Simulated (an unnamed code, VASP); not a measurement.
**Cross-check of ZrC between VASP and the unnamed code**

One calculation is typed for both programs; each brings its own data sets and cutoff. How far apart do they land? The cell is invented: As first built, before any earlier steps moved the atoms (in the runner's words): it takes the ZrTiC2 structure with some of its atoms replaced by other elements, volume scaled by an estimate. It may not be a known or stable phase. The cell is taken from a series of VASP runs on this material, whose earlier steps may have relaxed, scaled or displaced it; both programs get it as it stands.

Program: the unnamed code. Level of theory: plane waves, with VASP 6.6.1 beside it; band structure at LDA, band structure at PBEsol and band structure at r2SCAN. Results are calculated unless marked as measured.

## 1. Set-up

The structure is cubic, space group Fm-3m (No. 225). The conventional cell has a = 4.710 Å, b = 4.710 Å, c = 4.710 Å, α = 90.00°, β = 90.00°, γ = 90.00°. Nearest to Zr lie 6 C at 2.36 Å. Nearest to C lie 6 Zr at 2.36 Å. As first built, before any earlier steps moved the atoms (in the runner's words): sites of the ZrTiC2 structure (space group 123) filled with other elements, volume scaled by an estimate. Farther neighbours are not listed.

## 2. The unnamed code: band structure, LDA

The unnamed code runs on its default PAW (the set named soft_2) files.

With cell and atoms fixed, the geometry can't cause a difference; cores, projectors, grids and the points listed under the comparison can.

File input.yaml:

```yaml
crystal:
  lattice:
    - [0.0, 2.35517646, 2.35517646]
    - [2.35517646, 0.0, 2.35517646]
    - [2.35517646, 2.35517646, 0.0]
  atoms:
    - { symbol: Zr, position: [0.5, 0.5, 0.5] }
    - { symbol: C, position: [0.0, 0.0, 0.0] }
hamiltonian:
  xc: lda
  pseudopotentials: { kind: paw }
kpoints:
  mp_grid: { grid: [5, 5, 5] }
  band_path:
    path:
      - [0.0, 0.0, 0.0]
      - [0.16667, 0.0, 0.16667]
      - [0.33333, 0.0, 0.33333]
      - [0.5, 0.0, 0.5]
      - [0.5, 0.08333, 0.58333]
      - [0.5, 0.18333, 0.68333]
      - [0.5, 0.25, 0.75]
      - [0.45, 0.3, 0.75]
      - [0.40833, 0.34167, 0.75]
      - [0.35, 0.35, 0.7]
      - [0.225, 0.225, 0.45]
      - [0.075, 0.075, 0.15]
      - [0.03333, 0.03333, 0.03333]
      - [0.23333, 0.23333, 0.23333]
      - [0.4, 0.4, 0.4]
      - [0.51667, 0.46667, 0.51667]
      - [0.55833, 0.38333, 0.55833]
      - [0.60833, 0.28333, 0.60833]
      - [0.60833, 0.25, 0.64167]
      - [0.55833, 0.25, 0.69167]
      - [0.51667, 0.25, 0.73333]
      - [0.5, 0.3, 0.7]
      - [0.5, 0.38333, 0.61667]
      - [0.5, 0.48333, 0.51667]
      - [0.475, 0.475, 0.55]
      - [0.425, 0.425, 0.65]
      - [0.38333, 0.38333, 0.73333]
      - [0.59167, 0.18333, 0.59167]
      - [0.55, 0.1, 0.55]
      - [0.5, 0.0, 0.5]
    npoints: 1
scf:
  occupations: { method: gaussian, width: 0.02 }
  n_extra_bands: 7
output:
  forces: true
  stress: true
  eigenvalues: true
  write_density: true
  write_potential: true
  elf: true
  volumetric_format: npy
```

Command:

```bash
dft run input.yaml --threads 2 --pin off --max-ram 4608MiB --backend cpu --events-out ev --progress --plain --runs-dir out
```

Numbers of over 12 decimals in the logs are rounded to 6 here.

Output:

```text
scf.n_extra_bands = 7 over 8 filled bands (N_el = 16.0): the run solves 15 bands
Engine: dft, aarch64-unknown-linux-gnu
Pseudopotentials: kind: paw
Pseudopotential: Zr, paw, valence charge 12, recommended cutoff 420 eV (normal), Zr.paw
Pseudopotential: C, paw, valence charge 4, recommended cutoff 420 eV (normal), C.paw
Functional definition: SPW92
  exchange = slater_x
  correlation = pw_c
Crystal: 2 atoms, lattice volume = 26.128 Å³
Basis set: ecut = 420 eV, 531 PW (Γ)
Bands: 15, of which v1, the nominal top of the filled ones, is band 8 counted from 1 (7 counted from 0)
Symmetry: 48 space group operations
Space group: Fm-3m (ITA 225), of the structure as read, at distance tolerance 3.0e-5 Å
k-points: 10 of 125
Non-local potential: Zr, projectors of the file, l = 0: 3, l = 1: 2, l = 2: 2, l = 3: 2
Non-local potential: C, projectors of the file, l = 0: 2, l = 1: 2, l = 2: 1
PAW form: soft (Blöchl's): semilocal exchange-correlation on the pseudo side does not see the compensation charge
PAW frozen core: Zr, regenerated for the run's functional, and the local potential with it (the file was generated under x = pbe(κ = 0.804, μ = 0.219515), c = pbe(β = 0.066725))
PAW frozen core: C, regenerated for the run's functional, and the local potential with it (the file was generated under x = pbe(κ = 0.804, μ = 0.219515), c = pbe(β = 0.066725))
PAW one-centre angular grid: Zr, 590 points (default); XC on 64 Gauss nodes
PAW one-centre angular grid: C, 110 points (default); XC on 64 Gauss nodes
Initial density: superposition of atomic densities (neutral atoms: chi_scale 0, normalization atom), corrected by the library's trained network
Initial wavefunctions: pseudopotential atomic-orbital guess
Functional: x = slater, c = lda
SCF iter   1: F=—  HF=-4322.249160 eV  |F-HF|=—  |Δ(HF+E_count)|=         —  Δρ=8.86e-3  dr2=2.69e-2  ethr=1.77e-3  ⟨swp⟩=5.7  Hψ=749  notcnv=0
preconditioner: auto → none  [insulator: Δε(μ)=0.182 eV  Ē_g=20.573 eV  σ=0.020 eV  W_gap=0.75  n_scr=8 (ndim 8)  ℏωp=27.2 eV  f_vac=0.000  D(μ)=4.31/eV (n_scr^D=64)  ε∞_Penn≈2.7]
SCF iter   2: F=—  HF=-4322.244162 eV  |F-HF|=—  |Δ(HF+E_count)|=   5.00e-3  Δρ=4.04e-3  dr2=5.44e-3  ethr=1.68e-4  ⟨swp⟩=1.1  Hψ=233  notcnv=0  defer=11
SCF iter   3: F=—  HF=-4322.243002 eV  |F-HF|=—  |Δ(HF+E_count)|=   1.16e-3  Δρ=5.49e-4  dr2=6.15e-5  ethr=3.40e-5  ⟨swp⟩=2.1  Hψ=208  notcnv=0  defer=14
SCF iter   4: F=—  HF=-4322.242985 eV  |F-HF|=—  |Δ(HF+E_count)|=   1.72e-5  Δρ=1.06e-4  dr2=2.54e-6  ethr=3.84e-7  ⟨swp⟩=2.2  Hψ=176  notcnv=0  defer=14
iter 5 did not close the SCF: its close was put off for the readings that it lacked (scf_convergence_deferred on its scf_iter line)
SCF iter   5: F=-4322.242985 eV  HF=-4322.242985 eV  |F-HF|=3.25e-8  |Δ(HF+E_count)|=   3.79e-7  Δρ=1.45e-5  dr2=5.31e-8  ethr=1.58e-8  ⟨swp⟩=1.9  Hψ=161  notcnv=0  defer=14
SCF iter   6: F=-4322.242985 eV  HF=-4322.242985 eV  |F-HF|=6.37e-12  |Δ(HF+E_count)|=   9.18e-9  Δρ=1.17e-6  dr2=1.21e-10  ethr=3.32e-10  ⟨swp⟩=8.7  Hψ=839  notcnv=0
SCF 1 converged in 6 iterations: F = -4322.242985 eV  dr2 = 1.21e-10
  greatest PAW one-centre occupation: 0.997 electrons in one spin orbital (limit 2), on the Zr atom at site 0 (counted from 0), in its partial waves of l = 0
NSCF: frozen V_eff on 30 k-points
SCF converged after 6 iterations
Free energy (F): -4322.242985 eV
Harris-Foulkes:  -4322.242985 eV  (|F-HF|=6.37e-12)
Internal energy: -4322.242122 eV  (E = F + TS)
E sigma→0 (E₀):  -4322.242553 eV
Entropy (-TS):   -0.000863 eV (-0.431 meV/atom)
Fermi energy:    14.351388 eV
--- Per-component energies (eV) ---
  E_band       = -53.766962
  E_kinetic    = 422.022817
  E_local      = -603.694661  (includes V_loc(G=0)·N_el)
  E_nonlocal   = 109.659134
  E_hartree    = 179.653507
  E_xc         = -209.507052
  E_vxc        = -251.641278  (∫ρ·V_xc dr)
  E_paw        = -2939.623625  (= ΣΔE_a)
  E_vpaw       = -89.419975  (= ΣTr[D̂ρ^β])
  E_aug_tail   = 0.000034  (compensation charges beyond the density's cutoff)
  E_ewald      = -1281.185508
  E_core_change = 0.433233  (= ΣΔE_core)
  E_smearing   = -0.000863  (= −TS)
  E_closure    = 0.000000  (closes the sum)
  Σ components = -4322.242985   (vs F -4322.242985, Δ=0.00e0)
--- Forces (eV/Å), atoms counted from 1 ---
  atom   1  Zr     0.00000000    -0.00000000     0.00000000
  atom   2  C     -0.00000000     0.00000000    -0.00000000
  max |Σ_I F_I| component: 1.15e-29 eV/Å
--- Stress (GPa, compression-positive) ---
      -10.374337       0.000000      -0.000000
        0.000000     -10.374337      -0.000000
       -0.000000      -0.000000     -10.374337
  P = ⅓ Tr σ = -10.3743 GPa (-103.743 kbar)
--- Band table (eV; the first three rows and the last of 10) ---
  k-point 0: bands = [... 4 lower, 3.2981, 15.3732, 15.3732, 15.3732, 15.5257, 15.5257, 15.5257, 17.2680, ... 3 higher]
  k-point 1: bands = [... 4 lower, 4.1470, 12.5124, 13.1992, 13.1992, 16.5469, 16.5469, 16.9091, 20.2121, ... 3 higher]
  k-point 2: bands = [... 4 lower, 5.9314, 9.7590, 11.7310, 11.7310, 18.4563, 18.4563, 18.6773, 22.2643, ... 3 higher]
  k-point 9: bands = [... 4 lower, 5.2708, 11.2079, 12.1757, 12.3638, 16.8314, 18.6461, 19.9641, 20.8690, ... 3 higher]
```

Elapsed: 1.1 s, on 2 threads of Arm Neoverse N1, shared host; peak memory 0.26 GiB; 1.5 s of CPU time.

Reading the cycles: dr2 is the Hartree energy of the density residual (eV), the measure of convergence; HF is the Harris–Foulkes estimate of the energy, which meets the free energy F at convergence.

## 3. VASP: band structure, LDA

The same cell, functional (in two slightly different forms), mesh and smearing now go to VASP, with its own data sets and cutoff.

Lines of VASP's logs that name or quote its potential files are left out.

File INCAR:

```
SYSTEM = ZrC
PREC = Accurate
ENCUT = 520
EDIFF = 1E-06
NELM = 100
ISMEAR = 0
SIGMA = 0.02
LREAL = .FALSE.
ALGO = Normal
GGA = CA
LORBIT = 11
LWAVE = .FALSE.
LCHARG = .FALSE.
KPAR = 4
```

File POSCAR:

```
ZrC
1.0
    0.0000000000      2.3551764600      2.3551764600
    2.3551764600      0.0000000000      2.3551764600
    2.3551764600      2.3551764600      0.0000000000
Zr C
1 1
Direct
    0.5000000000      0.5000000000      0.5000000000
    0.0000000000      0.0000000000      0.0000000000
```

File KPOINTS:

```
Automatic mesh
0
Gamma
5 5 5
0 0 0
```

File KPOINTS_OPT:

```
Line mode
16
Line-mode
Reciprocal
  0.00000000   0.00000000   0.00000000 GAMMA
  0.50000000   0.00000000   0.50000000 X

  0.50000000   0.00000000   0.50000000 X
  0.50000000   0.25000000   0.75000000 W

  0.50000000   0.25000000   0.75000000 W
  0.37500000   0.37500000   0.75000000 K

  0.37500000   0.37500000   0.75000000 K
  0.00000000   0.00000000   0.00000000 GAMMA

  0.00000000   0.00000000   0.00000000 GAMMA
  0.50000000   0.50000000   0.50000000 L

  0.50000000   0.50000000   0.50000000 L
  0.62500000   0.25000000   0.62500000 U

  0.62500000   0.25000000   0.62500000 U
  0.50000000   0.25000000   0.75000000 W

  0.50000000   0.25000000   0.75000000 W
  0.50000000   0.50000000   0.50000000 L

  0.50000000   0.50000000   0.50000000 L
  0.37500000   0.37500000   0.75000000 K

  0.62500000   0.25000000   0.62500000 U
  0.50000000   0.00000000   0.50000000 X
```

The projector-augmented-wave data sets are Zr_sv and C (PBE family, release 64).

Command:

```bash
mpirun -np 4 vasp_std
```

Output:

```text
[banner, memory and clock lines left out]
running    4 mpi-ranks, on    1 nodes
 distrk:  each k-point on    1 cores,    4 groups
 distr:  one band on    1 cores,    1 groups

 POSCAR found type information on POSCAR ZrC
 POSCAR found :  2 types and       2 ions
|                                                                             |
|               ----> ADVICE to this user running VASP <----                  |
|                                                                             |
|     You enforced a specific xc type in the INCAR file but a different       |
|     [... a line on the potential file left out ...]
|     I HOPE YOU KNOW WHAT YOU ARE DOING!                                     |
|                                                                             |

 LDA part: xc-table for (Slater(with rela. corr.)+CA(PZ))
 , standard interpolation
 POSCAR, INCAR and KPOINTS ok, starting setup
 FFT: planning ... GRIDC
 FFT: planning ... GRID_SOFT
 FFT: planning ... GRID
 WAVECAR not read
 entering main loop
       N       E                     dE             d eps       ncg     rms          rms(c)
DAV:   1     0.100447073374E+03    0.10045E+03   -0.88875E+03   240   0.135E+03
DAV:   2    -0.181038412127E+02   -0.11855E+03   -0.11221E+03   284   0.337E+02
DAV:   3    -0.245463038993E+02   -0.64425E+01   -0.62876E+01   428   0.696E+01
DAV:   4    -0.247108877671E+02   -0.16458E+00   -0.16445E+00   300   0.855E+00
DAV:   5    -0.247151662825E+02   -0.42785E-02   -0.42783E-02   380   0.107E+00    0.208E+01
DAV:   6    -0.215093660122E+02    0.32058E+01   -0.16775E+01   264   0.284E+01    0.870E+00
DAV:   7    -0.212896842815E+02    0.21968E+00   -0.94934E-01   264   0.760E+00    0.646E+00
DAV:   8    -0.212769465058E+02    0.12738E-01   -0.25430E-01   248   0.379E+00    0.213E+00
DAV:   9    -0.212667082097E+02    0.10238E-01   -0.13506E-01   272   0.197E+00    0.744E-01
DAV:  10    -0.212610853732E+02    0.56228E-02   -0.12387E-02   260   0.998E-01    0.632E-01
DAV:  11    -0.212604515510E+02    0.63382E-03   -0.23267E-03   280   0.387E-01    0.746E-02
DAV:  12    -0.212603387808E+02    0.11277E-03   -0.31381E-04   276   0.992E-02    0.510E-02
DAV:  13    -0.212603261159E+02    0.12665E-04   -0.45348E-05   320   0.558E-02    0.904E-03
DAV:  14    -0.212603262028E+02   -0.86890E-07   -0.51186E-06   252   0.163E-02
   1 F= -.21260326E+02 E0= -.21259895E+02  d E =-.862856E-03
 Start KPOINTS_OPT (optional k-point list driver)
k-point batch [1-10\160]
       N       E                     dE             ncg
DAV:   1     0.740267833429E+02   -0.22254E+04      240
DAV:   2    -0.118687898086E+04   -0.12609E+04      268
DAV:   3    -0.125852993757E+04   -0.71651E+02      400
DAV:   4    -0.126221949414E+04   -0.36896E+01      288
DAV:   5    -0.126230250407E+04   -0.83010E-01      336
DAV:   6    -0.126230429668E+04   -0.17926E-02      312
DAV:   7    -0.126230433572E+04   -0.39045E-04      328
DAV:   8    -0.126230433585E+04   -0.12397E-06      148
[...]
k-point batch [151-160\160]
       N       E                     dE             ncg
DAV:   1    -0.162480280712E+03   -0.70770E+04      240
DAV:   2    -0.125993339818E+04   -0.10975E+04      284
DAV:   3    -0.131660904965E+04   -0.56676E+02      436
DAV:   4    -0.131842000868E+04   -0.18110E+01      272
DAV:   5    -0.131844006475E+04   -0.20056E-01      368
DAV:   6    -0.131844037825E+04   -0.31350E-03      284
DAV:   7    -0.131844038211E+04   -0.38522E-05      320
DAV:   8    -0.131844038220E+04   -0.97084E-07      160
```

From OUTCAR (step 3):

```text
ion  position               nearest neighbor table
   1  0.500  0.500  0.500-   2 2.36   2 2.36   2 2.36   2 2.36   2 2.36   2 2.36
   2  0.000  0.000  0.000-   1 2.36   1 2.36   1 2.36   1 2.36   1 2.36   1 2.36

  LATTYP: Found a face centered cubic cell.
 ALAT       =     4.7103529200

 Subroutine GETGRP returns: Found 48 space group operations
 (whereof 48 operations were pure point group operations)

The static configuration has the point symmetry O_h .

 Found     10 irreducible k-points:

   k-points           NKPTS =     10   k-points in BZ     NKDIM =     10   number of bands    NBANDS=     12

   dimension x,y,z NGX =    28 NGY =   28 NGZ =   28
   dimension x,y,z NGXF=    56 NGYF=   56 NGZF=   56

   ENCUT  =  520.0 eV  38.22 Ry    6.18 a.u.   6.19  6.19  6.19*2*pi/ulx,y,z

   NELECT =      16.0000    total number of electrons

 k-points in reciprocal lattice and weights: Automatic mesh
   0.00000000  0.00000000  0.00000000       0.008
   0.20000000  0.00000000  0.00000000       0.064
   0.40000000  0.00000000  0.00000000       0.064
   0.20000000  0.20000000  0.00000000       0.048
   0.40000000  0.20000000  0.00000000       0.192
  -0.40000000  0.20000000  0.00000000       0.192
  -0.20000000  0.20000000  0.00000000       0.096
   0.40000000  0.40000000  0.00000000       0.048
  -0.40000000  0.40000000  0.00000000       0.096
  -0.40000000  0.40000000  0.20000000       0.192

 average (electrostatic) potential at core
       1 -73.0798       2 -44.2742

 E-fermi :   9.1556

 k-point     1 :       0.0000    0.0000    0.0000
  band No.  band energies     occupation
      1     -38.5108      2.00000
      2     -16.3768      2.00000
      3     -16.3768      2.00000
      4     -16.3768      2.00000
      5      -1.8769      2.00000
      6      10.1760      0.00000
      7      10.1760      0.00000
      8      10.1760      0.00000
      9      10.3180      0.00000
     10      10.3180      0.00000
    ...

 k-point     2 :       0.2000    0.0000    0.0000
  band No.  band energies     occupation
    ...
      4     -16.4046      2.00000
      5      -1.0292      2.00000
      6       7.3133      2.00000
      7       7.9956      2.00000
      8       7.9956      2.00000
      9      11.3417      0.00000
     10      11.3417      0.00000
     11      11.7098      0.00000
     12      15.0176      0.00000

 k-point     3 :       0.4000    0.0000    0.0000
  band No.  band energies     occupation
    ...
      4     -16.4491      2.00000
      5       0.7511      2.00000
      6       4.5655      2.00000
      7       6.5257      2.00000
      8       6.5257      2.00000
      9      13.2559      0.00000
     10      13.2559      0.00000
     11      13.4824      0.00000
     12      17.0733      0.00000

  Total       -1.5377255     -1.5377255     -1.5377255     -0.0000000      0.0000000      0.0000000
  in kB      -94.2950822    -94.2950822    -94.2950822     -0.0000000      0.0000000      0.0000000
  external PRESSURE =     -94.2950822 kB  Pullay stress =       0.0000000 kB

  energy-cutoff  :      520.00
  volume of cell :       26.13
      direct lattice vectors                 reciprocal lattice vectors
     0.000000000  2.355176460  2.355176460    -0.212298318  0.212298318  0.212298318
     2.355176460  0.000000000  2.355176460     0.212298318 -0.212298318  0.212298318
     2.355176460  2.355176460  0.000000000     0.212298318  0.212298318 -0.212298318

 POSITION                                       TOTAL-FORCE (eV/Angst)
 -----------------------------------------------------------------------------------
      2.35518      2.35518      2.35518        -0.000000     -0.000000      0.000000
      0.00000      0.00000      0.00000         0.000000      0.000000     -0.000000
 -----------------------------------------------------------------------------------
    total drift:                                0.000000      0.000000      0.000000

  FREE ENERGIE OF THE ION-ELECTRON SYSTEM (eV)
  ---------------------------------------------------
  free  energy   TOTEN  =       -21.2603262028 eV

  energy  without entropy=      -21.2594633472  energy(sigma->0) =      -21.25989478

 total charge
# of ion       s       p       d       tot
------------------------------------------
    1        2.176   6.033   1.660   9.869
    2        0.869   1.461   0.000   2.331
--------------------------------------------------
tot          3.045   7.495   1.660  12.199

[... 3 further parts left out ...]
```

The PAW data sets were made with PBE, though LDA sets exist; this is a small mismatch. At this level the cell is under a tension of 9.4 GPa, so at these settings it is away from equilibrium.

## 4. Side by side

Known differences besides the potentials themselves: the two LDA forms differ slightly; the cutoff is 420 eV in the unnamed code and 520 eV in VASP; the unnamed code makes its cores anew for this functional, VASP keeps those of its PBE data sets; VASP's log shows a relativistic correction to its local exchange, the unnamed code's none. Total energies have different zeros and are not compared.

Both answers:

| quantity | unnamed code | VASP | difference |
| --- | --- | --- | --- |
| pressure (GPa) | -10.37 | -9.43 | -0.94 |
| pressure without the unnamed code's Pulay correction (GPa) | -10.62 | -9.43 | -1.20 |

Levels from 3 eV below to 2 eV above the Fermi level differ by 6 meV r.m.s. and 15 meV at most; each VASP level is matched to the nearest of the unnamed code, which flatters the figure a little. The unnamed code's pressure holds a Pulay correction of 0.25 GPa; VASP's holds none.

## 5. The unnamed code: band structure, PBEsol

A single point gives forces, pressure and levels at one fixed geometry, so differences don't come from the geometry; what else differs is listed under the comparison.

The cell is taken from a series of VASP runs on this material, whose earlier steps may have relaxed, scaled or displaced it; both programs get it as it stands.

Changes to input.yaml since step 2:

```diff
@@ -9,3 +9,3 @@
 hamiltonian:
-  xc: lda
+  xc: pbesol
   pseudopotentials: { kind: paw }
@@ -53,5 +53 @@
   eigenvalues: true
-  write_density: true
-  write_potential: true
-  elf: true
-  volumetric_format: npy
```

Command:

```bash
dft run input.yaml --threads 2 --pin off --max-ram 4608MiB --backend cpu --events-out ev --progress --plain --runs-dir out
```

Output:

```text
[...]
Crystal: 2 atoms, lattice volume = 26.128 Å³
Basis set: ecut = 420 eV, 531 PW (Γ), exchange–correlation on 48×48×48 points (8 copies of the dense FFT grid, shifted against one another)
Bands: 15, of which v1, the nominal top of the filled ones, is band 8 counted from 1 (7 counted from 0)
Symmetry: 48 space group operations
[...]
k-points: 10 of 125
[...]
k-point 0: bands = [... 4 lower, 3.3460, 15.5455, 15.5455, 15.5455, 15.7045, 15.7045, 15.7045, 17.4354, ... 3 higher]
  k-point 1: bands = [... 4 lower, 4.1924, 12.6569, 13.3616, 13.3616, 16.7290, 16.7290, 17.0734, 20.3974, ... 3 higher]
  k-point 2: bands = [... 4 lower, 5.9635, 9.8908, 11.8889, 11.8889, 18.6517, 18.6517, 18.8429, 22.3845, ... 3 higher]
  k-point 9: bands = [... 4 lower, 5.3056, 11.3492, 12.3163, 12.5142, 17.0103, 18.8374, 20.1700, 21.0343, ... 3 higher]
[key lines of the parts left out:]
SCF converged after 6 iterations
Free energy (F): -4377.117755 eV
Fermi energy:    14.510981 eV
P = ⅓ Tr σ = -6.3456 GPa (-63.456 kbar)
```

Elapsed: 1.1 s, on 2 threads; peak memory 0.26 GiB.

[end of part 1 of 2]

[Lines on the potential files, build, host, timing and source positions are cut from VASP's logs without a mark.]

[Logs are printed without paths, hosts, clocks, repeated set-up lines and the standing remarks that a program may print on its own settings, such as how far it seeks lower states.]

[Hosts, paths, dates, database ids (printed as entryN), source tags and the programs' standing remarks are cut or masked in the printed files.]

[VASP's PBE data sets in a run with another functional are called a small mismatch above; for pressures it isn't always small: they can move by 1 GPa and more.]
